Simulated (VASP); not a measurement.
# TaNi3 (I4/mmm) in VASP: single point with PBEsol

Aim: the single point of TaNi3 with PBEsol.

Everything below comes from runs of VASP 6.6.1. Logs are shortened: lines on timing, memory, paths and dates and some standing lists are left out, and cuts for length are marked.

### 1 The cell of the first run

Symmetry: I4/mmm, No. 139, tetragonal system. Conventional cell: a = 3.627 Å, b = 3.627 Å, c = 7.455 Å, α = 90.00°, β = 90.00°, γ = 90.00°. Ta (site symmetry 4/mmm) has 12 Ni at 2.56 to 2.60 Å within 3.4 Å. Ni (site symmetry -4m2) has 8 Ni at 2.56 to 2.60 Å and 4 Ta at 2.60 Å within 3.4 Å. Ni (site symmetry 4/mmm) has 4 Ta at 2.56 Å and 8 Ni at 2.60 Å within 3.4 Å.

### 2 Single point, PBEsol

INCAR

```
SYSTEM = TaNi3
ALGO = Fast
EDIFF = 1E-6
ENCUT = 520
GGA = PS
ISIF = 2
ISMEAR = 0
LASPH = .TRUE.
LCHARG = .FALSE.
LREAL = .FALSE.
LWAVE = .FALSE.
NBANDS = 28
NELM = 80
PREC = Accurate
SIGMA = 0.1
```

KPOINTS

```
k-points
0
G
  16 16 16
  0 0 0
```

POSCAR

```
TaNi3
1.0
   -1.8135000000      1.8135000000      3.7275000000
    1.8135000000     -1.8135000000      3.7275000000
    1.8135000000      1.8135000000     -3.7275000000
Ta Ni
1 3
Direct
    0.0000000000      0.0000000000      0.0000000000
    0.7500000000      0.2500000000      0.5000000000
    0.2500000000      0.7500000000      0.5000000000
    0.5000000000      0.5000000000      0.0000000000
```

Potentials or basis: VASP PAW PBE potentials, release 64 (Ta_pv, Ni).

Command:

```bash
$ cat potpaw_PBE.64/Ta_pv/POTCAR potpaw_PBE.64/Ni/POTCAR > POTCAR
$ mpirun -np 1 vasp_std > vasp.out
```

OUTCAR:

```text
SYSTEM = TaNi3
   EDIFF = 1E-6
   ENCUT = 520
   GGA = PS
   ISIF = 2
   ISMEAR = 0
   LASPH = .TRUE.
   LREAL = .FALSE.
   NELM = 80
   PREC = Accurate

 ion  position               nearest neighbor table
   1  0.000  0.000  0.000-   4 2.56   4 2.56   4 2.56   4 2.56   3 2.60   2 2.60   3 2.60   3 2.60
                             2 2.60   2 2.60   3 2.60   2 2.60
   2  0.750  0.250  0.500-   3 2.56   3 2.56   3 2.56   3 2.56   4 2.60   1 2.60   4 2.60   1 2.60
                             4 2.60   4 2.60   1 2.60   1 2.60
   3  0.250  0.750  0.500-   2 2.56   2 2.56   2 2.56   2 2.56   4 2.60   1 2.60   4 2.60   4 2.60
                             1 2.60   1 2.60   4 2.60   1 2.60
   4  0.500  0.500  0.000-   1 2.56   1 2.56   1 2.56   1 2.56   3 2.60   2 2.60   3 2.60   2 2.60
                             3 2.60   3 2.60   2 2.60   2 2.60

  LATTYP: Found a body centered tetragonal cell.
 ALAT       =     3.6270000000
 C/A-ratio  =     2.0554177006

  Lattice vectors:

 A1 = (  -1.8135000000,   1.8135000000,   3.7275000000)
 A2 = (   1.8135000000,  -1.8135000000,   3.7275000000)
 A3 = (   1.8135000000,   1.8135000000,  -3.7275000000)

Analysis of symmetry for initial positions (statically):
=====================================================================
 Subroutine PRICEL returns:
 Original cell was already a primitive cell.

 Routine SETGRP: Setting up the symmetry group for a
 body centered tetragonal supercell.

 Subroutine GETGRP returns: Found 16 space group operations
 (whereof 16 operations were pure point group operations)
 out of a pool of 16 trial point group operations.

The static configuration has the point symmetry D_4h.

Analysis of symmetry for dynamics (positions and initial velocities):
=====================================================================
 Subroutine PRICEL returns:
 Original cell was already a primitive cell.

 Routine SETGRP: Setting up the symmetry group for a
 body centered tetragonal supercell.

 Subroutine GETGRP returns: Found 16 space group operations
 (whereof 16 operations were pure point group operations)
 out of a pool of 16 trial point group operations.

The dynamic configuration has the point symmetry D_4h.

 Subroutine INISYM returns: Found 16 space group operations
 (whereof 16 operations are pure point group operations),
 and found     1 'primitive' translations

----------------------------------------------------------------------------------------

[... 97 lines left out ...]
   LREAL  =      F    real-space projection
   EDIFFG = 0.1E-04   stopping-criterion for IOM
   NSW    =      0    number of steps for IOM
   IBRION =     -1    ionic relax: 0-MD 1-quasi-New 2-CG
   NFREE  =      0    steps in history (QN), initial steepest desc. (CG)
   ISIF   =      2    stress and relaxation
   ISYM   =      2    0-nonsym 1-usesym 2-fastsym
   POTIM  = 0.5000    time-step for ionic-motion
   TEBEG  =    0.0;   TEEND  =   0.0 temperature during run
   PSTRESS=    0.0 pullay stress
   NELECT =      41.0000    total number of electrons
   NUPDOWN=      -1.0000    fix difference up-down
   EMIN   =  10.00;   EMAX   =-10.00  energy-range for DOS
   EFERMI =   0.00;   METHOD = LEGACY
   ISMEAR =     0;   SIGMA  =   0.10  broadening in eV -4-tet -1-fermi 0-gaus
   EFERMI_NEDOS =   21; number of points for ismear=-14 and -15
   IALGO  =     68    algorithm
   IMIX   =      4    mixing-type and parameters
     AMIX     =   0.40;   BMIX     =  1.00
     AMIX_MAG =   1.60;   BMIX_MAG =  1.00
  volume/ion in A,a.u.               =      12.26        82.73
  Fermi-wavevector in a.u.,A,eV,Ry     =   1.542287  2.914500 32.363487  2.378649
  Thomas-Fermi vector in A             =   2.648113
   LORBIT       =      0    0 simple, 1 ext, 2 COOP (PROOUT), +10 PAW based schemes
   GGA     = PS    functional components
   LHFCALC =     F    Hartree Fock is set to
   AEXX    =    0.0000 exact exchange contribution
   IVDW    =     0    specifies the selected vdW correction
   LEPSILON=     F    determine dielectric tensor
   LRPA    =     F    only Hartree local field effects (RPA)
 non-spin polarized calculation
 RMM-DIIS sequential band-by-band and
 Gauss-broadening in eV      SIGMA  =   0.10
  energy-cutoff  :      520.00
  volume of cell :       49.04
 maximum number of plane-waves:      1345
 NGX is ok and might be reduce to    36
   NGX = 17   NGY = 17   NGZ = 17

 number of electron      40.9999991 magnetization

 Free energy of the ion-electron system (eV)
  ---------------------------------------------------
  ext. energy  EPLUGINS =         0.00000000
  ---------------------------------------------------
  free energy    TOTEN  =       -32.47155527 eV

  energy without entropy =      -32.46455719  energy(sigma->0) =      -32.46805623

 E-fermi :   8.4949     XC(G=0): -13.3680

 val. band max:        8.4882647629   @ k =   0.3125   0.3125   0.0000
 cond. band min:       8.5072779874   @ k =  -0.3125  -0.3125   0.0625
 fundamental gap:      0.0190132245
 Fermi energy:         8.4948599357

 k-point     1 :       0.0000    0.0000    0.0000
  band No.  band energies     occupation
      1     -26.1299      2.00000
      2     -26.1299      2.00000
      3     -26.1225      2.00000
      4      -0.6419      2.00000
      5       3.6191      2.00000
      6       4.1712      2.00000
[... 733 lines left out ...]
     27      16.2004      0.00000
     28      17.0407      0.00000

 [... further k-points ...]

------------------------ aborting loop because EDIFF is reached ----------------------------------------

  FORCE on cell =-STRESS in cart. coord.  units (eV):
  Direction    XX          YY          ZZ          XY          YZ          ZX
  --------------------------------------------------------------------------------------
  -------------------------------------------------------------------------------------
  Total       -2.0621239     -2.0621239     -1.9137686      0.0000000      0.0000000      0.0000000
  in kB      -67.3771413    -67.3771413    -62.5298280      0.0000000      0.0000000      0.0000000
  external PRESSURE =     -65.7613702 kB  Pullay stress =       0.0000000 kB

 VOLUME and BASIS-vectors are now :
 -----------------------------------------------------------------------------
  energy-cutoff  :      520.00
  volume of cell :       49.04
      direct lattice vectors                 reciprocal lattice vectors
    -1.813500000  1.813500000  3.727500000     0.000000000  0.275709953  0.134138162
     1.813500000 -1.813500000  3.727500000     0.275709953  0.000000000  0.134138162
     1.813500000  1.813500000 -3.727500000     0.275709953  0.275709953  0.000000000

 POSITION                                       TOTAL-FORCE (eV/Angst)
 -----------------------------------------------------------------------------------
      0.00000      0.00000      0.00000        -0.000000      0.000000      0.000000
     -0.00000      1.81350      1.86375         0.000000     -0.000000      0.000000
      1.81350     -0.00000      1.86375        -0.000000     -0.000000     -0.000000
      0.00000      0.00000      3.72750        -0.000000      0.000000      0.000000
 -----------------------------------------------------------------------------------
    total drift:                               -0.000000      0.000000      0.000000

  FREE ENERGIE OF THE ION-ELECTRON SYSTEM (eV)
  ---------------------------------------------------
  free  energy   TOTEN  =       -32.4715552677 eV

  energy  without entropy=      -32.4645571854  energy(sigma->0) =      -32.46805623
```

Run time: 8 min. Hardware: 1 thread of Intel Xeon Platinum 8488C (Sapphire Rapids), shared host; peak memory 0.54 GiB.

What came out:

```yaml
Free_energy: -32.4716 eV
Pressure: -6.6 GPa
Band_gap_on_the_k_mesh: zero (an odd number of electrons rules out a gap without spin polarisation)
```

Caveat: the cell stands under tension; the PAW data sets were made with another functional, which shifts forces and pressure a little; spin-orbit coupling is left out, which moves the levels of the heavy elements. Spin polarisation is off, so any magnetic state and its effect on volume and gap are missing.
